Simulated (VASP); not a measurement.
# RbCl: pressure against volume scale, fitted and tested on a withheld row

The database entry behind the starting cell differs from later determinations by our own check (about 0.5 % short), so it need not match the best structure at ambient conditions.

System: RbCl, 1 Rb and 1 Cl in the cell, space group Fm-3m. From the study “RbCl: thermal expansion”.

Method: PBEsol; plane waves and PAW (Rb_sv, Cl) (VASP 6.6.1). Settings shared by all rows: PAW datasets (Rb_sv, Cl), PAW release PBE 64, 9×9×9 k-mesh, ENCUT 400 eV, ISMEAR 0, SIGMA 0.05 eV. Phonon-phonon terms beyond the change with volume are left out, and the supercell is small, so the curves are least sure at high temperature.

The table, with one value held back:

| volume scale | pressure (GPa) |
| --- | --- |
| 0.98 | 0.341 |
| 1 | -0.011 |
| 1.02 | -0.322 |
| 1.04 | -0.597 |
| 1.06 | ? |
| 1.08 | -1.055 |

**Question.** Fit the rows given and predict the pressure at volume scale = 1.06.

**Law.** The bulk modulus is B = −dP/d ln V, and it changes with volume, so the pressure is fitted as a parabola in u = ln(V/1.04). In symbols, P = c0 + c1 u + c2 u², with pressure in GPa.

**Fit.** Least squares on 5 rows gives c0 = -0.59859, c1 = -13.5243 and c2 = 38.2274.

| volume scale | u | computed | fit | computed − fit |
| --- | --- | --- | --- | --- |
| 0.98 | -0.059423 | 0.341 | 0.3401 | 0.0009 |
| 1 | -0.039221 | -0.011 | -0.0094 | -0.0016 |
| 1.02 | -0.019418 | -0.322 | -0.3216 | -0.0004 |
| 1.04 | 0 | -0.597 | -0.5986 | 0.0016 |
| 1.08 | 0.03774 | -1.055 | -1.0546 | -0.0004 |

At V = 1.04, where u = 0, the slope gives B = −dP/d ln V = 13.5 GPa. The fit crosses zero pressure at u = -0.0398, V = 0.9994.

**Prediction.** At volume scale = 1.06, u = 0.019048, so the law predicts -0.8423 GPa. The computed value is -0.840 GPa, 0.0023 above the prediction (0.3 % of it). The row lies between fitted rows, so this is an interpolation. The miss is 2 times the rms residual of the fit, 0.0011.

Wall times in the study that this comes from, which may hold more runs than are used here (VASP, cell relaxation, PBEsol, RbCl, 2 atoms, k-mesh 9×9×9, cutoff 400 eV): 6 runs, 3.2 to 4 s each, on 12 MPI ranks of Intel Xeon 6975P-C (Granite Rapids), shared host.

[Hosts, paths, dates, database ids (printed as entryN), source tags and the programs' standing remarks are cut or masked in the printed files.]

[In band tables of VASP the shares of atoms and orbitals are scaled to a sum of 1 inside the atoms' spheres.]
